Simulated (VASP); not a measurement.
# SmCu (Pm-3m) in VASP: notebook, part 14 of 19

VASP 6.6.1. The steps go on from the part before.

## (166) Equation of state, PBE, collinear spin, ferromagnetic start, 21.18 Å³/atom

File INCAR:

```
ADDGRID  = F            
ALGO     = Normal         # electronic algorithm
EDIFF    = 1E-6           # SCF threshold, eV
ENCUT    = 460            # plane-wave cutoff, eV
GGA      = PE             # functional
ISIF     = 2              # what is computed and relaxed
ISMEAR   = 1              # smearing method
ISPIN    = 2              # spin polarisation
LASPH    = T              # aspherical terms in the spheres
LCHARG   = F              # write CHGCAR
LMAXMIX  = 6              # l up to which the mixer works
LORBIT   = 11             # projections on sites
LREAL    = F              # projectors in reciprocal space
LWAVE    = F              # write WAVECAR
MAGMOM   = 5 0.6          # initial moments
NELM     = 100            # most SCF steps
PREC     = Accurate       # precision mode
SIGMA    = 0.02           # smearing width, eV
```

File KPOINTS:

```
k-points
0
Gamma
  14 14 14
```

File POSCAR:

```
SmCu
1.0
    3.4860015387      0.0000000000      0.0000000000
    0.0000000000      3.4860015387      0.0000000000
    0.0000000000      0.0000000000      3.4860015387
Sm Cu
1 1
Direct
    0.5000000000      0.5000000000      0.5000000000
    0.0000000000      0.0000000000      0.0000000000
```

On the command line:

```
$ cat potpaw_PBE.64/Sm_3/POTCAR potpaw_PBE.64/Cu_pv/POTCAR > POTCAR
$ mpirun -np 1 vasp_std > vasp.out
```

It took 50 s on 1 thread of Intel Xeon 6975P-C (Granite Rapids), shared host; peak memory 0.25 GiB.

The run converged, but some of its settings lie outside the range that counts as converged, so its numbers aren't taken as properties of the crystal.

What came out:

```yaml
Free_energy: -8.7482 eV
Pressure: 3.7 GPa
Band_gap_on_the_k_mesh: none (metal or under the smearing width)
Net_moment: 0.00 μB per cell
Valence_electrons_inside_the_program's_atomic_spheres: Sm 9.10; Cu 15.34
```

Caveat: the cutoff is under 1.25 times the usual one of these potentials, so pressure, stress and relaxed cells hold a basis-set (Pulay) error; the magnetic or orbital state may not be the lowest; spin-orbit coupling is left out, which moves the levels of the heavy elements; the 4f electrons are frozen in the core as for a trivalent ion, so they carry no moment and show no levels.

## (167) Equation of state, PBE, collinear spin, ferromagnetic start, 22.49 Å³/atom

INCAR is that of step 166.

KPOINTS is that of step 166.

File POSCAR:

```
SmCu
1.0
    3.5564447913      0.0000000000      0.0000000000
    0.0000000000      3.5564447913      0.0000000000
    0.0000000000      0.0000000000      3.5564447913
Sm Cu
1 1
Direct
    0.5000000000      0.5000000000      0.5000000000
    0.0000000000      0.0000000000      0.0000000000
```

On the command line:

```
$ cat potpaw_PBE.64/Sm_3/POTCAR potpaw_PBE.64/Cu_pv/POTCAR > POTCAR
$ mpirun -np 1 vasp_std > vasp.out
```

Wall time 86 s (1 thread of Intel Xeon 6975P-C (Granite Rapids), shared host); peak memory 0.28 GiB.

The run converged, but some of its settings lie outside the range that counts as converged, so its numbers aren't taken as properties of the crystal.

What came out:

```yaml
Free_energy: -8.7743 eV
Pressure: -0.5 GPa
Band_gap_on_the_k_mesh: none (metal or under the smearing width)
Net_moment: 0.00 μB per cell
Valence_electrons_inside_the_program's_atomic_spheres: Sm 9.03; Cu 15.32
```

Caveat: the cutoff is under 1.25 times the usual one of these potentials, so pressure, stress and relaxed cells hold a basis-set (Pulay) error; the magnetic or orbital state may not be the lowest; spin-orbit coupling is left out, which moves the levels of the heavy elements; the 4f electrons are frozen in the core as for a trivalent ion, so they carry no moment and show no levels.

## (168) Equation of state, PBE, collinear spin, ferromagnetic start, 21.18 Å³/atom

Changes to INCAR since step 167:

```diff
@@ -16,3 +16,3 @@
 NELM     = 100            # most SCF steps
-PREC     = Accurate       # precision mode
-SIGMA    = 0.02           # smearing width, eV
+PREC     = Low            # precision mode
+SIGMA    = 0.15           # smearing width, eV
```

KPOINTS is that of step 167.

File POSCAR:

```
SmCu
1.0
    3.4860015387      0.0000000000      0.0000000000
    0.0000000000      3.4860015387      0.0000000000
    0.0000000000      0.0000000000      3.4860015387
Sm Cu
1 1
Direct
    0.5000000000      0.5000000000      0.5000000000
    0.0000000000      0.0000000000      0.0000000000
```

Potentials or basis: VASP PAW PBE potentials, release 64 (Sm_3, Cu_pv), 4f in core.

On the command line:

```
$ cat potpaw_PBE.64/Sm_3/POTCAR potpaw_PBE.64/Cu_pv/POTCAR > POTCAR
$ mpirun -np 1 vasp_std > vasp.out
```

Wall time 39 s (1 thread of Intel Xeon 6975P-C (Granite Rapids), shared host); peak memory 0.22 GiB.

The run converged, but some of its settings lie outside the range that counts as converged, so its numbers aren't taken as properties of the crystal.

Results:

* Free energy: -8.7488 eV
* Pressure: 3.6 GPa
* Band gap on the k mesh: none (metal or under the smearing width)
* Net moment: 0.00 μB per cell
* Valence electrons inside the program's atomic spheres: Sm 9.10; Cu 15.34

Caveat: the cutoff is under 1.25 times the usual one of these potentials, so pressure, stress and relaxed cells hold a basis-set (Pulay) error; the magnetic or orbital state may not be the lowest; spin-orbit coupling is left out, which moves the levels of the heavy elements; the 4f electrons are frozen in the core as for a trivalent ion, so they carry no moment and show no levels.

## (169) Equation of state, PBE, collinear spin, ferromagnetic start, 22.49 Å³/atom

INCAR is that of step 168.

KPOINTS is that of step 168.

File POSCAR:

```
SmCu
1.0
    3.5564447913      0.0000000000      0.0000000000
    0.0000000000      3.5564447913      0.0000000000
    0.0000000000      0.0000000000      3.5564447913
Sm Cu
1 1
Direct
    0.5000000000      0.5000000000      0.5000000000
    0.0000000000      0.0000000000      0.0000000000
```

On the command line:

```
$ cat potpaw_PBE.64/Sm_3/POTCAR potpaw_PBE.64/Cu_pv/POTCAR > POTCAR
$ mpirun -np 1 vasp_std > vasp.out
```

Run time: 47 s. Hardware: 1 thread of Intel Xeon 6975P-C (Granite Rapids), shared host; peak memory 0.23 GiB.

The run converged, but some of its settings lie outside the range that counts as converged, so its numbers aren't taken as properties of the crystal.

What came out:

```yaml
Free_energy: -8.7769 eV
Pressure: -0.2 GPa
Band_gap_on_the_k_mesh: none (metal or under the smearing width)
Net_moment: 0.00 μB per cell
Valence_electrons_inside_the_program's_atomic_spheres: Sm 9.03; Cu 15.32
```

Caveat: the cutoff is under 1.25 times the usual one of these potentials, so pressure, stress and relaxed cells hold a basis-set (Pulay) error; the magnetic or orbital state may not be the lowest; spin-orbit coupling is left out, which moves the levels of the heavy elements; the 4f electrons are frozen in the core as for a trivalent ion, so they carry no moment and show no levels.

## (170) Equation of state, PBE, collinear spin, ferromagnetic start, 21.18 Å³/atom

Changes to INCAR since step 169:

```diff
@@ -16,3 +16,3 @@
 NELM     = 100            # most SCF steps
-PREC     = Low            # precision mode
+PREC     = Normal         # precision mode
 SIGMA    = 0.15           # smearing width, eV
```

KPOINTS is that of step 169.

File POSCAR:

```
SmCu
1.0
    3.4860015387      0.0000000000      0.0000000000
    0.0000000000      3.4860015387      0.0000000000
    0.0000000000      0.0000000000      3.4860015387
Sm Cu
1 1
Direct
    0.5000000000      0.5000000000      0.5000000000
    0.0000000000      0.0000000000      0.0000000000
```

On the command line:

```
$ cat potpaw_PBE.64/Sm_3/POTCAR potpaw_PBE.64/Cu_pv/POTCAR > POTCAR
$ mpirun -np 1 vasp_std > vasp.out
```

Run time: 40 s. Hardware: 1 thread of Intel Xeon 6975P-C (Granite Rapids), shared host; peak memory 0.23 GiB.

The run converged, but some of its settings lie outside the range that counts as converged, so its numbers aren't taken as properties of the crystal.

What came out:

```yaml
Free_energy: -8.7470 eV
Pressure: 3.8 GPa
Band_gap_on_the_k_mesh: none (metal or under the smearing width)
Net_moment: 0.00 μB per cell
Valence_electrons_inside_the_program's_atomic_spheres: Sm 9.10; Cu 15.34
```

Caveat: the cutoff is under 1.25 times the usual one of these potentials, so pressure, stress and relaxed cells hold a basis-set (Pulay) error; the magnetic or orbital state may not be the lowest; spin-orbit coupling is left out, which moves the levels of the heavy elements; the 4f electrons are frozen in the core as for a trivalent ion, so they carry no moment and show no levels.

## (171) Equation of state, PBE, collinear spin, ferromagnetic start, 22.49 Å³/atom

INCAR is that of step 170.

KPOINTS is that of step 170.

File POSCAR:

```
SmCu
1.0
    3.5564447913      0.0000000000      0.0000000000
    0.0000000000      3.5564447913      0.0000000000
    0.0000000000      0.0000000000      3.5564447913
Sm Cu
1 1
Direct
    0.5000000000      0.5000000000      0.5000000000
    0.0000000000      0.0000000000      0.0000000000
```

Potentials or basis: VASP PAW PBE potentials, release 64 (Sm_3, Cu_pv), 4f in core.

On the command line:

```
$ cat potpaw_PBE.64/Sm_3/POTCAR potpaw_PBE.64/Cu_pv/POTCAR > POTCAR
$ mpirun -np 1 vasp_std > vasp.out
```

Wall time 46 s (1 thread of Intel Xeon 6975P-C (Granite Rapids), shared host); peak memory 0.24 GiB.

The run converged, but some of its settings lie outside the range that counts as converged, so its numbers aren't taken as properties of the crystal.

Results:

| Property | Result |
| --- | --- |
| Free energy | -8.7748 eV |
| Pressure | -0.5 GPa |
| Band gap on the k mesh | none (metal or under the smearing width) |
| Net moment | 0.00 μB per cell |
| Valence electrons inside the program's atomic spheres | Sm 9.03; Cu 15.32 |

Caveat: the cutoff is under 1.25 times the usual one of these potentials, so pressure, stress and relaxed cells hold a basis-set (Pulay) error; the magnetic or orbital state may not be the lowest; spin-orbit coupling is left out, which moves the levels of the heavy elements; the 4f electrons are frozen in the core as for a trivalent ion, so they carry no moment and show no levels.

## (172) Equation of state, PBE, collinear spin, ferromagnetic start, 21.18 Å³/atom

Changes to INCAR since step 171:

```diff
@@ -12,3 +12,3 @@
 LORBIT   = 11             # projections on sites
-LREAL    = F              # projectors in reciprocal space
+LREAL    = Auto         
 LWAVE    = F              # write WAVECAR
@@ -16,3 +16,3 @@
 NELM     = 100            # most SCF steps
-PREC     = Normal         # precision mode
+PREC     = Accurate       # precision mode
 SIGMA    = 0.15           # smearing width, eV
```

KPOINTS is that of step 171.

File POSCAR:

```
SmCu
1.0
    3.4860015387      0.0000000000      0.0000000000
    0.0000000000      3.4860015387      0.0000000000
    0.0000000000      0.0000000000      3.4860015387
Sm Cu
1 1
Direct
    0.5000000000      0.5000000000      0.5000000000
    0.0000000000      0.0000000000      0.0000000000
```

On the command line:

```
$ cat potpaw_PBE.64/Sm_3/POTCAR potpaw_PBE.64/Cu_pv/POTCAR > POTCAR
$ mpirun -np 1 vasp_std > vasp.out
```

It took 96 s on 1 thread of Intel Xeon 6975P-C (Granite Rapids), shared host; peak memory 0.23 GiB.

The run converged, but some of its settings lie outside the range that counts as converged, so its numbers aren't taken as properties of the crystal.

Results:

| Property | Result |
| --- | --- |
| Free energy | -8.7473 eV |
| Pressure | 3.8 GPa |
| Band gap on the k mesh | none (metal or under the smearing width) |
| Net moment | 0.00 μB per cell |
| Valence electrons inside the program's atomic spheres | Sm 9.10; Cu 15.34 |

Caveat: the cutoff is under 1.25 times the usual one of these potentials, so pressure, stress and relaxed cells hold a basis-set (Pulay) error; the magnetic or orbital state may not be the lowest; spin-orbit coupling is left out, which moves the levels of the heavy elements; the 4f electrons are frozen in the core as for a trivalent ion, so they carry no moment and show no levels.

## (173) Equation of state, PBE, collinear spin, ferromagnetic start, 22.49 Å³/atom

INCAR is that of step 172.

KPOINTS is that of step 172.

File POSCAR:

```
SmCu
1.0
    3.5564447913      0.0000000000      0.0000000000
    0.0000000000      3.5564447913      0.0000000000
    0.0000000000      0.0000000000      3.5564447913
Sm Cu
1 1
Direct
    0.5000000000      0.5000000000      0.5000000000
    0.0000000000      0.0000000000      0.0000000000
```

On the command line:

```
$ cat potpaw_PBE.64/Sm_3/POTCAR potpaw_PBE.64/Cu_pv/POTCAR > POTCAR
$ mpirun -np 1 vasp_std > vasp.out
```

Run time: 3.3 min. Hardware: 1 thread of Intel Xeon 6975P-C (Granite Rapids), shared host; peak memory 0.25 GiB.

These settings aren't checked as converged: the numbers below hold their error.

Results:

```yaml
Free_energy: -8.7739 eV
Pressure: -0.5 GPa
Band_gap_on_the_k_mesh: none (metal or under the smearing width)
Net_moment: 0.00 μB per cell
Valence_electrons_inside_the_program's_atomic_spheres: Sm 9.03; Cu 15.32
```

Caveat: the cutoff is under 1.25 times the usual one of these potentials, so pressure, stress and relaxed cells hold a basis-set (Pulay) error; the magnetic or orbital state may not be the lowest; spin-orbit coupling is left out, which moves the levels of the heavy elements; the 4f electrons are frozen in the core as for a trivalent ion, so they carry no moment and show no levels.

## (174) Equation of state, PBE, collinear spin, ferromagnetic start, 21.18 Å³/atom

Changes to INCAR since step 173:

```diff
@@ -2,3 +2,3 @@
 ALGO     = Normal         # electronic algorithm
-EDIFF    = 1E-6           # SCF threshold, eV
+EDIFF    = 0.01           # SCF threshold, eV
 ENCUT    = 460            # plane-wave cutoff, eV
@@ -12,3 +12,3 @@
 LORBIT   = 11             # projections on sites
-LREAL    = Auto         
+LREAL    = F              # projectors in reciprocal space
 LWAVE    = F              # write WAVECAR
```

KPOINTS is that of step 173.

File POSCAR:

```
SmCu
1.0
    3.4860015387      0.0000000000      0.0000000000
    0.0000000000      3.4860015387      0.0000000000
    0.0000000000      0.0000000000      3.4860015387
Sm Cu
1 1
Direct
    0.5000000000      0.5000000000      0.5000000000
    0.0000000000      0.0000000000      0.0000000000
```

Potentials or basis: VASP PAW PBE potentials, release 64 (Sm_3, Cu_pv), 4f in core.

On the command line:

```
$ cat potpaw_PBE.64/Sm_3/POTCAR potpaw_PBE.64/Cu_pv/POTCAR > POTCAR
$ mpirun -np 1 vasp_std > vasp.out
```

Run time: 31 s. Hardware: 1 thread of Intel Xeon 6975P-C (Granite Rapids), shared host; peak memory 0.25 GiB.

These settings aren't checked as converged: the numbers below hold their error.

Results:

* Free energy: -8.7466 eV
* Pressure: -0.4 GPa
* Band gap on the k mesh: none (metal or under the smearing width)
* Net moment: -0.04 μB per cell
* Valence electrons inside the program's atomic spheres: Sm 9.11; Cu 15.34

Caveat: the cutoff is under 1.25 times the usual one of these potentials, so pressure, stress and relaxed cells hold a basis-set (Pulay) error; the magnetic or orbital state may not be the lowest; spin-orbit coupling is left out, which moves the levels of the heavy elements; the 4f electrons are frozen in the core as for a trivalent ion, so they carry no moment and show no levels.

## (175) Equation of state, PBE, collinear spin, ferromagnetic start, 22.49 Å³/atom

INCAR is that of step 174.

KPOINTS is that of step 174.

File POSCAR:

```
SmCu
1.0
    3.5564447913      0.0000000000      0.0000000000
    0.0000000000      3.5564447913      0.0000000000
    0.0000000000      0.0000000000      3.5564447913
Sm Cu
1 1
Direct
    0.5000000000      0.5000000000      0.5000000000
    0.0000000000      0.0000000000      0.0000000000
```

On the command line:

```
$ cat potpaw_PBE.64/Sm_3/POTCAR potpaw_PBE.64/Cu_pv/POTCAR > POTCAR
$ mpirun -np 1 vasp_std > vasp.out
```

It took 68 s on 1 thread of Intel Xeon 6975P-C (Granite Rapids), shared host; peak memory 0.28 GiB.

The run converged, but some of its settings lie outside the range that counts as converged, so its numbers aren't taken as properties of the crystal.

What came out:

| Quantity | Value |
| --- | --- |
| Free energy | -8.7730 eV |
| Pressure | -4.4 GPa |
| Band gap on the k mesh | none (metal or under the smearing width) |
| Net moment | -0.04 μB per cell |
| Valence electrons inside the program's atomic spheres | Sm 9.03; Cu 15.31 |

Caveat: the cutoff is under 1.25 times the usual one of these potentials, so pressure, stress and relaxed cells hold a basis-set (Pulay) error; the magnetic or orbital state may not be the lowest; spin-orbit coupling is left out, which moves the levels of the heavy elements; the 4f electrons are frozen in the core as for a trivalent ion, so they carry no moment and show no levels.

## (176) Equation of state, PBE, collinear spin, ferromagnetic start, 21.18 Å³/atom

Changes to INCAR since step 175:

```diff
@@ -2,3 +2,3 @@
 ALGO     = Normal         # electronic algorithm
-EDIFF    = 0.01           # SCF threshold, eV
+EDIFF    = 0.001          # SCF threshold, eV
 ENCUT    = 460            # plane-wave cutoff, eV
```

KPOINTS is that of step 175.

File POSCAR:

```
SmCu
1.0
    3.4860015387      0.0000000000      0.0000000000
    0.0000000000      3.4860015387      0.0000000000
    0.0000000000      0.0000000000      3.4860015387
Sm Cu
1 1
Direct
    0.5000000000      0.5000000000      0.5000000000
    0.0000000000      0.0000000000      0.0000000000
```

On the command line:

```
$ cat potpaw_PBE.64/Sm_3/POTCAR potpaw_PBE.64/Cu_pv/POTCAR > POTCAR
$ mpirun -np 1 vasp_std > vasp.out
```

It took 39 s on 1 thread of Intel Xeon 6975P-C (Granite Rapids), shared host; peak memory 0.25 GiB.

These settings aren't checked as converged: the numbers below hold their error.

What came out:

| Item | Value |
| --- | --- |
| Free energy | -8.7467 eV |
| Pressure | 4.2 GPa |
| Band gap on the k mesh | none (metal or under the smearing width) |
| Net moment | -0.02 μB per cell |
| Valence electrons inside the program's atomic spheres | Sm 9.10; Cu 15.34 |

Caveat: the cutoff is under 1.25 times the usual one of these potentials, so pressure, stress and relaxed cells hold a basis-set (Pulay) error; the magnetic or orbital state may not be the lowest; spin-orbit coupling is left out, which moves the levels of the heavy elements; the 4f electrons are frozen in the core as for a trivalent ion, so they carry no moment and show no levels.

## (177) Equation of state, PBE, collinear spin, ferromagnetic start, 22.49 Å³/atom

INCAR is that of step 176.

KPOINTS is that of step 176.

File POSCAR:

```
SmCu
1.0
    3.5564447913      0.0000000000      0.0000000000
    0.0000000000      3.5564447913      0.0000000000
    0.0000000000      0.0000000000      3.5564447913
Sm Cu
1 1
Direct
    0.5000000000      0.5000000000      0.5000000000
    0.0000000000      0.0000000000      0.0000000000
```

Potentials or basis: VASP PAW PBE potentials, release 64 (Sm_3, Cu_pv), 4f in core.

On the command line:

```
$ cat potpaw_PBE.64/Sm_3/POTCAR potpaw_PBE.64/Cu_pv/POTCAR > POTCAR
$ mpirun -np 1 vasp_std > vasp.out
```

Run time: 61 s. Hardware: 1 thread of Intel Xeon 6975P-C (Granite Rapids), shared host; peak memory 0.28 GiB.

These settings aren't checked as converged: the numbers below hold their error.

What came out:

| Quantity | Value |
| --- | --- |
| Free energy | -8.7732 eV |
| Pressure | -0.2 GPa |
| Band gap on the k mesh | none (metal or under the smearing width) |
| Net moment | -0.01 μB per cell |
| Valence electrons inside the program's atomic spheres | Sm 9.03; Cu 15.32 |

Caveat: the cutoff is under 1.25 times the usual one of these potentials, so pressure, stress and relaxed cells hold a basis-set (Pulay) error; the magnetic or orbital state may not be the lowest; spin-orbit coupling is left out, which moves the levels of the heavy elements; the 4f electrons are frozen in the core as for a trivalent ion, so they carry no moment and show no levels.

## (178) Equation of state, PBE, collinear spin, ferromagnetic start, 21.18 Å³/atom

Changes to INCAR since step 177:

```diff
@@ -2,3 +2,3 @@
 ALGO     = Normal         # electronic algorithm
-EDIFF    = 0.001          # SCF threshold, eV
+EDIFF    = 1E-4           # SCF threshold, eV
 ENCUT    = 460            # plane-wave cutoff, eV
```

KPOINTS is that of step 177.

File POSCAR:

```
SmCu
1.0
    3.4860015387      0.0000000000      0.0000000000
    0.0000000000      3.4860015387      0.0000000000
    0.0000000000      0.0000000000      3.4860015387
Sm Cu
1 1
Direct
    0.5000000000      0.5000000000      0.5000000000
    0.0000000000      0.0000000000      0.0000000000
```

On the command line:

```
$ cat potpaw_PBE.64/Sm_3/POTCAR potpaw_PBE.64/Cu_pv/POTCAR > POTCAR
$ mpirun -np 1 vasp_std > vasp.out
```

Wall time 46 s (1 thread of Intel Xeon 6975P-C (Granite Rapids), shared host); peak memory 0.25 GiB.

The run converged, but some of its settings lie outside the range that counts as converged, so its numbers aren't taken as properties of the crystal.

Results:

```
Free energy                                           : -8.7467 eV
Pressure                                              : 5.4 GPa
Band gap on the k mesh                                : none (metal or under the smearing width)
Net moment                                            : 0.00 μB per cell
Valence electrons inside the program's atomic spheres : Sm 9.10; Cu 15.35
```

Caveat: the cutoff is under 1.25 times the usual one of these potentials, so pressure, stress and relaxed cells hold a basis-set (Pulay) error; the magnetic or orbital state may not be the lowest; spin-orbit coupling is left out, which moves the levels of the heavy elements; the 4f electrons are frozen in the core as for a trivalent ion, so they carry no moment and show no levels.

(Continued in part 15 of 19.)
